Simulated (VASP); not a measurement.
# Ti9Cl in VASP: single point with PBE

Aim: the single point of Ti9Cl with PBE.

Everything below comes from runs of VASP 6.6.1. Logs are shortened: lines on timing, memory, paths and dates and some standing lists are left out, and cuts for length are marked.

## (1) The cell of the first run

The cell holds a slab with vacuum, 10 atoms: a = 2.832 Å, b = 7.932 Å, c = 19.927 Å, α = 90.00°, β = 90.00°, γ = 90.00°.

## (2) Single point, PBE

INCAR

```
SYSTEM = Ti9Cl
  PREC = Accurate
  ENCUT = 400
  EDIFF = 1E-6
  ISMEAR = 0
  SIGMA = 0.1
  LREAL = .False.
  LASPH = .True.
  NELM = 120
  ALGO = Normal
  ISIF = 2
  LWAVE = .False.
  LCHARG = .True.
  LDIPOL = .True.
  IDIPOL = 3
  DIPOL = 0.5 0.5 0.331
  GGA = PE
  LELF = .True.
  LVHAR = .True.
  LVACPOTAV = .True.
  NBANDS = 68
  GGA_COMPAT = .False.
  NELMDL = -8
```

KPOINTS

```
Automatic mesh
0
Gamma
  9 4 1
  0 0 0
```

POSCAR

```
Ti9Cl
1.0
    2.8319727881      0.0000000000      0.0000000000
    0.0000000000      7.9316622551      0.0000000000
    0.0000000000      0.0000000000     19.9268841162
Ti Cl
9 1
Direct
    0.0000000000      0.5000000000      0.2007338416
    0.5000000000      0.1666666667      0.2007338416
    0.5000000000      0.8333333333      0.2007338416
    0.0000000000      0.0000000000      0.3122110455
    0.5000000000      0.6684928875      0.3108725352
    0.5000000000      0.3315071125      0.3108725352
    0.0000000000      0.5000000000      0.4177589340
    0.5000000000      0.1666364294      0.4228902054
    0.5000000000      0.8333635706      0.4228902054
    1.0000000000      0.3333030960      0.5126147429
```

Potentials or basis: VASP PAW PBE potentials, release 64 (Ti_sv, Cl).

On the command line:

```
> cat potpaw_PBE.64/Ti_sv/POTCAR potpaw_PBE.64/Cl/POTCAR > POTCAR
> mpirun -np 1 vasp_std > vasp.out
```

OUTCAR:

```text
SYSTEM = Ti9Cl
   PREC = Accurate
   ENCUT = 400
   EDIFF = 1E-6
   ISMEAR = 0
   LREAL = .False.
   LASPH = .True.
   NELM = 120
   ISIF = 2
   GGA = PE
   NELMDL = -8

 ion  position               nearest neighbor table
   1  0.000  0.500  0.201-
   2  0.500  0.167  0.201-   6 2.55   3 2.64
   3  0.500  0.833  0.201-   5 2.55   2 2.64
   4  0.000  0.000  0.312-
   5  0.500  0.668  0.311-   3 2.55   9 2.59   6 2.67   7 2.89   7 2.89
   6  0.500  0.332  0.311-   2 2.55   8 2.59   5 2.67   7 2.89   7 2.89
   7  0.000  0.500  0.418-  10 2.31   6 2.89   5 2.89   5 2.89   6 2.89
   8  0.500  0.167  0.423-   6 2.59  10 2.64  10 2.64   9 2.64
   9  0.500  0.833  0.423-   5 2.59   8 2.64
  10  0.000  0.333  0.513-   7 2.31   8 2.64   8 2.64

  LATTYP: Found a simple orthorhombic cell.
 ALAT       =     2.8319727881
 B/A-ratio  =     2.8007551091
 C/A-ratio  =     7.0363967479

  Lattice vectors:

 A1 = (   2.8319727881,   0.0000000000,   0.0000000000)
 A2 = (   0.0000000000,   7.9316622551,   0.0000000000)
 A3 = (   0.0000000000,   0.0000000000,  19.9268841162)

Analysis of symmetry for initial positions (statically):
=====================================================================
 Subroutine PRICEL returns:
 Original cell was already a primitive cell.

 Routine SETGRP: Setting up the symmetry group for a
 simple orthorhombic supercell.

 Subroutine GETGRP returns: Found  2 space group operations
 (whereof  2 operations were pure point group operations)
 out of a pool of  8 trial point group operations.

The static configuration has the point symmetry C_1h.

Analysis of symmetry for dynamics (positions and initial velocities):
=====================================================================
 Subroutine PRICEL returns:
 Original cell was already a primitive cell.

 Routine SETGRP: Setting up the symmetry group for a
 simple orthorhombic supercell.

 Subroutine GETGRP returns: Found  2 space group operations
 (whereof  2 operations were pure point group operations)
 out of a pool of  8 trial point group operations.

The dynamic configuration has the point symmetry C_1h.

 Subroutine INISYM returns: Found  2 space group operations
 (whereof  2 operations are pure point group operations),
 and found     1 'primitive' translations

----------------------------------------------------------------------------------------

                                     Primitive cell

  volume of cell :     447.6027

  direct lattice vectors                    reciprocal lattice vectors
     2.831972788  0.000000000  0.000000000     0.353110738  0.000000000  0.000000000
     0.000000000  7.931662255  0.000000000     0.000000000  0.126076977  0.000000000
     0.000000000  0.000000000 19.926884116     0.000000000  0.000000000  0.050183460

  length of vectors
     2.831972788  7.931662255 19.926884116     0.353110738  0.126076977  0.050183460

  position of ions in fractional coordinates (direct lattice)
     0.000000000  0.500000000  0.200733842
     0.500000000  0.166666667  0.200733842
     0.500000000  0.833333333  0.200733842
     0.000000000  0.000000000  0.312211045
     0.500000000  0.668492888  0.310872535
     0.500000000  0.331507112  0.310872535
     0.000000000  0.500000000  0.417758934
     0.500000000  0.166636429  0.422890205
     0.500000000  0.833363571  0.422890205
     0.000000000  0.333303096  0.512614743

  ion indices of the primitive-cell ions
   primitive index   ion index
                 1           1
                 2           2
                 3           3
                 4           4
                 5           5
                 6           6
                 7           7
                 8           8
                 9           9
                10          10

----------------------------------------------------------------------------------------

 KPOINTS: Automatic mesh

Automatic generation of k-mesh.
 Grid dimensions read from file:
 generate k-points for:    9    4    1

 Generating k-lattice:

  Cartesian coordinates                     Fractional coordinates (reciprocal lattice)
     0.039234526  0.000000000  0.000000000     0.111111111  0.000000000  0.000000000
     0.000000000  0.031519244  0.000000000     0.000000000  0.250000000  0.000000000
     0.000000000  0.000000000  0.050183460     0.000000000  0.000000000  1.000000000

  Length of vectors
     0.039234526  0.031519244  0.050183460

  Shift w.r.t. Gamma in fractional coordinates (k-lattice)
     0.000000000  0.000000000  0.000000000

 Subroutine IBZKPT returns following result:
 ===========================================

 Found     15 irreducible k-points:

 Following reciprocal coordinates:
            Coordinates               Weight
  0.000000  0.000000  0.000000      1.000000
  0.111111  0.000000  0.000000      2.000000
  0.222222  0.000000  0.000000      2.000000
  0.333333  0.000000  0.000000      2.000000
  0.444444  0.000000  0.000000      2.000000
  0.000000  0.250000  0.000000      2.000000
  0.111111  0.250000  0.000000      4.000000
  0.222222  0.250000  0.000000      4.000000
  0.333333  0.250000  0.000000      4.000000
  0.444444  0.250000  0.000000      4.000000
  0.000000  0.500000  0.000000      1.000000
  0.111111  0.500000  0.000000      2.000000
  0.222222  0.500000  0.000000      2.000000
  0.333333  0.500000  0.000000      2.000000
  0.444444  0.500000  0.000000      2.000000
   k-points           NKPTS =     15   k-points in BZ     NKDIM =     15   number of bands    NBANDS=     68
   number of dos      NEDOS =    301   number of ions     NIONS =     10
   total plane-waves  NPLWV = 136080
   dimension x,y,z NGX =    18 NGY =   54 NGZ =  140
   dimension x,y,z NGXF=    36 NGYF=  108 NGZF=  280
   ions per type =               9   1
   NGX,Y,Z   is equivalent  to a cutoff of  10.57, 11.32, 11.68 a.u.
   NGXF,Y,Z  is equivalent  to a cutoff of  21.13, 22.64, 23.36 a.u.
 SYSTEM =  Ti9Cl
   PREC   = accura    normal or accurate (medium, high low for compatibility)
   ISTART =      0    job   : 0-new  1-cont  2-samecut
   ICHARG =      2    charge: 1-file 2-atom 10-const
   ISPIN  =      1    spin polarized calculation?
   LNONCOLLINEAR =      F non collinear calculations
   LSORBIT =      F    spin-orbit coupling
   LASPH  =      T    aspherical Exc in radial PAW
   ENCUT  =  400.0 eV  29.40 Ry    5.42 a.u.   4.62 12.93 32.50*2*pi/ulx,y,z
   NELM   =    120;   NELMIN=  2; NELMDL= -8     # of ELM steps
   EDIFF  = 0.1E-05   stopping-criterion for ELM
   LREAL  =      F    real-space projection
   EDIFFG = 0.1E-04   stopping-criterion for IOM
   NSW    =      0    number of steps for IOM
   IBRION =     -1    ionic relax: 0-MD 1-quasi-New 2-CG
   NFREE  =      0    steps in history (QN), initial steepest desc. (CG)
   ISIF   =      2    stress and relaxation
   ISYM   =      2    0-nonsym 1-usesym 2-fastsym
   POTIM  = 0.5000    time-step for ionic-motion
   TEBEG  =    0.0;   TEEND  =   0.0 temperature during run
   PSTRESS=    0.0 pullay stress
   NELECT =     115.0000    total number of electrons
   NUPDOWN=      -1.0000    fix difference up-down
   EMIN   =  10.00;   EMAX   =-10.00  energy-range for DOS
   EFERMI =   0.00;   METHOD = LEGACY
   ISMEAR =     0;   SIGMA  =   0.10  broadening in eV -4-tet -1-fermi 0-gaus
   EFERMI_NEDOS =   21; number of points for ismear=-14 and -15
   IALGO  =     38    algorithm
   IMIX   =      4    mixing-type and parameters
     AMIX     =   0.40;   BMIX     =  1.00
     AMIX_MAG =   1.60;   BMIX_MAG =  1.00
  volume/ion in A,a.u.               =      44.76       302.06
  Fermi-wavevector in a.u.,A,eV,Ry     =   1.040742  1.966718 14.737077  1.083145
  Thomas-Fermi vector in A             =   2.175332
   LORBIT       =      0    0 simple, 1 ext, 2 COOP (PROOUT), +10 PAW based schemes
   GGA     = PE    functional components
   LHFCALC =     F    Hartree Fock is set to
   AEXX    =    0.0000 exact exchange contribution
   IVDW    =     0    specifies the selected vdW correction
   LEPSILON=     F    determine dielectric tensor
   LRPA    =     F    only Hartree local field effects (RPA)
 non-spin polarized calculation
 Gauss-broadening in eV      SIGMA  =   0.10
  energy-cutoff  :      400.00
  volume of cell :      447.60
 maximum number of plane-waves:      8178
   NGX =  9   NGY = 25   NGZ = 65

 dipolmoment           0.000000      0.000000      0.032186 electrons x Angstroem

 number of electron     115.0000116 magnetization

 dipolmoment           0.000000      0.000000     -0.007415 electrons x Angstroem

 Free energy of the ion-electron system (eV)
  ---------------------------------------------------
  ext. energy  EPLUGINS =         0.00000000
  ---------------------------------------------------
  free energy    TOTEN  =       -69.45720519 eV

  energy without entropy =      -69.37687371  energy(sigma->0) =      -69.41703945

 E-fermi :   0.6153     XC(G=0):  -5.2702

 val. band max:        0.6024133853   @ k =   0.3333   0.5000   0.0000
 cond. band min:       0.6153949351   @ k =   0.3333   0.2500   0.0000
 fundamental gap:      0.0129815498
 Fermi energy:         0.6152698178

 k-point     1 :       0.0000    0.0000    0.0000
  band No.  band energies     occupation
      1     -56.3905      2.00000
      2     -56.3574      2.00000
      3     -56.1587      2.00000
      4     -56.0927      2.00000
      5     -56.0723      2.00000
      6     -56.0286      2.00000
[... 60 lines left out ...]
     67       1.8299      0.00000
     68       1.8338      0.00000
[... 992 lines left out ...]
     67       1.8391      0.00000
     68       1.8824      0.00000

------------------------ aborting loop because EDIFF is reached ----------------------------------------

  FORCE on cell =-STRESS in cart. coord.  units (eV):
  Direction    XX          YY          ZZ          XY          YZ          ZX
  --------------------------------------------------------------------------------------
  -------------------------------------------------------------------------------------
  Total       -0.4951625     -0.9598430     -0.3966923      0.0000000     -1.1360635      0.0000000
  in kB       -1.7724158     -3.4357228     -1.4199455      0.0000000     -4.0664974      0.0000000
  external PRESSURE =      -2.2093614 kB  Pullay stress =       0.0000000 kB

 VOLUME and BASIS-vectors are now :
 -----------------------------------------------------------------------------
  energy-cutoff  :      400.00
  volume of cell :      447.60
      direct lattice vectors                 reciprocal lattice vectors
     2.831972788  0.000000000  0.000000000     0.353110738  0.000000000  0.000000000
     0.000000000  7.931662255  0.000000000     0.000000000  0.126076977  0.000000000
     0.000000000  0.000000000 19.926884116     0.000000000  0.000000000  0.050183460

 POSITION                                       TOTAL-FORCE (eV/Angst)
 -----------------------------------------------------------------------------------
      0.00000      3.96583      4.00000         0.000000     -0.006152      0.249443
      1.41599      1.32194      4.00000         0.000000     -0.043457     -0.131472
      1.41599      6.60972      4.00000         0.000000     -0.003883     -0.128910
      0.00000      0.00000      6.22139         0.000000      0.010737     -0.107361
      1.41599      5.30226      6.19472         0.000000     -0.018234     -0.129195
      1.41599      2.62940      6.19472         0.000000     -0.022969      0.048570
      0.00000      3.96583      8.32463         0.000000      0.931466     -0.344885
      1.41599      1.32170      8.42688         0.000000     -0.038173      0.545137
      1.41599      6.60996      8.42688         0.000000     -0.054657     -0.017452
      0.00000      2.64365     10.21481         0.000000     -0.754678      0.016125
 -----------------------------------------------------------------------------------
    total drift:                                0.000000      0.000049      0.000788

  FREE ENERGIE OF THE ION-ELECTRON SYSTEM (eV)
  ---------------------------------------------------
  free  energy   TOTEN  =       -69.4572051851 eV

  energy  without entropy=      -69.3768737150  energy(sigma->0) =      -69.41703945

 vacuum level on the upper side and lower side of the slab         4.900         4.959
```

Wall time 10 min (1 thread of Oxide Virtual Turin-like, shared host); peak memory 0.46 GiB.

Results:

```yaml
Free_energy: -69.4572 eV
Largest_force: 0.993 eV/Å
Band_gap_on_the_k_mesh: zero (an odd number of electrons rules out a gap without spin polarisation)
```

Forces in eV/Å, atoms in the order of the input:
```
Ti   0.000 -0.006  0.249
Ti   0.000 -0.043 -0.131
Ti   0.000 -0.004 -0.129
Ti   0.000  0.011 -0.107
Ti   0.000 -0.018 -0.129
Ti   0.000 -0.023  0.049
Ti   0.000  0.931 -0.345
Ti   0.000 -0.038  0.545
Ti   0.000 -0.055 -0.017
Cl   0.000 -0.755  0.016
```

Levels at points of the mesh, in eV from the Fermi level:
```csv
k point,band 53,band 54,band 55,band 56,band 57,band 58,band 59,band 60,band 61,band 62
"(0.00, 0.00, 0.00)",-0.41,-0.39,-0.29,-0.26,-0.20,-0.15,-0.08,0.07,0.13,0.34
"(0.00, 0.50, 0.00)",-0.51,-0.43,-0.36,-0.24,-0.17,0.11,0.23,0.26,0.32,0.47
```
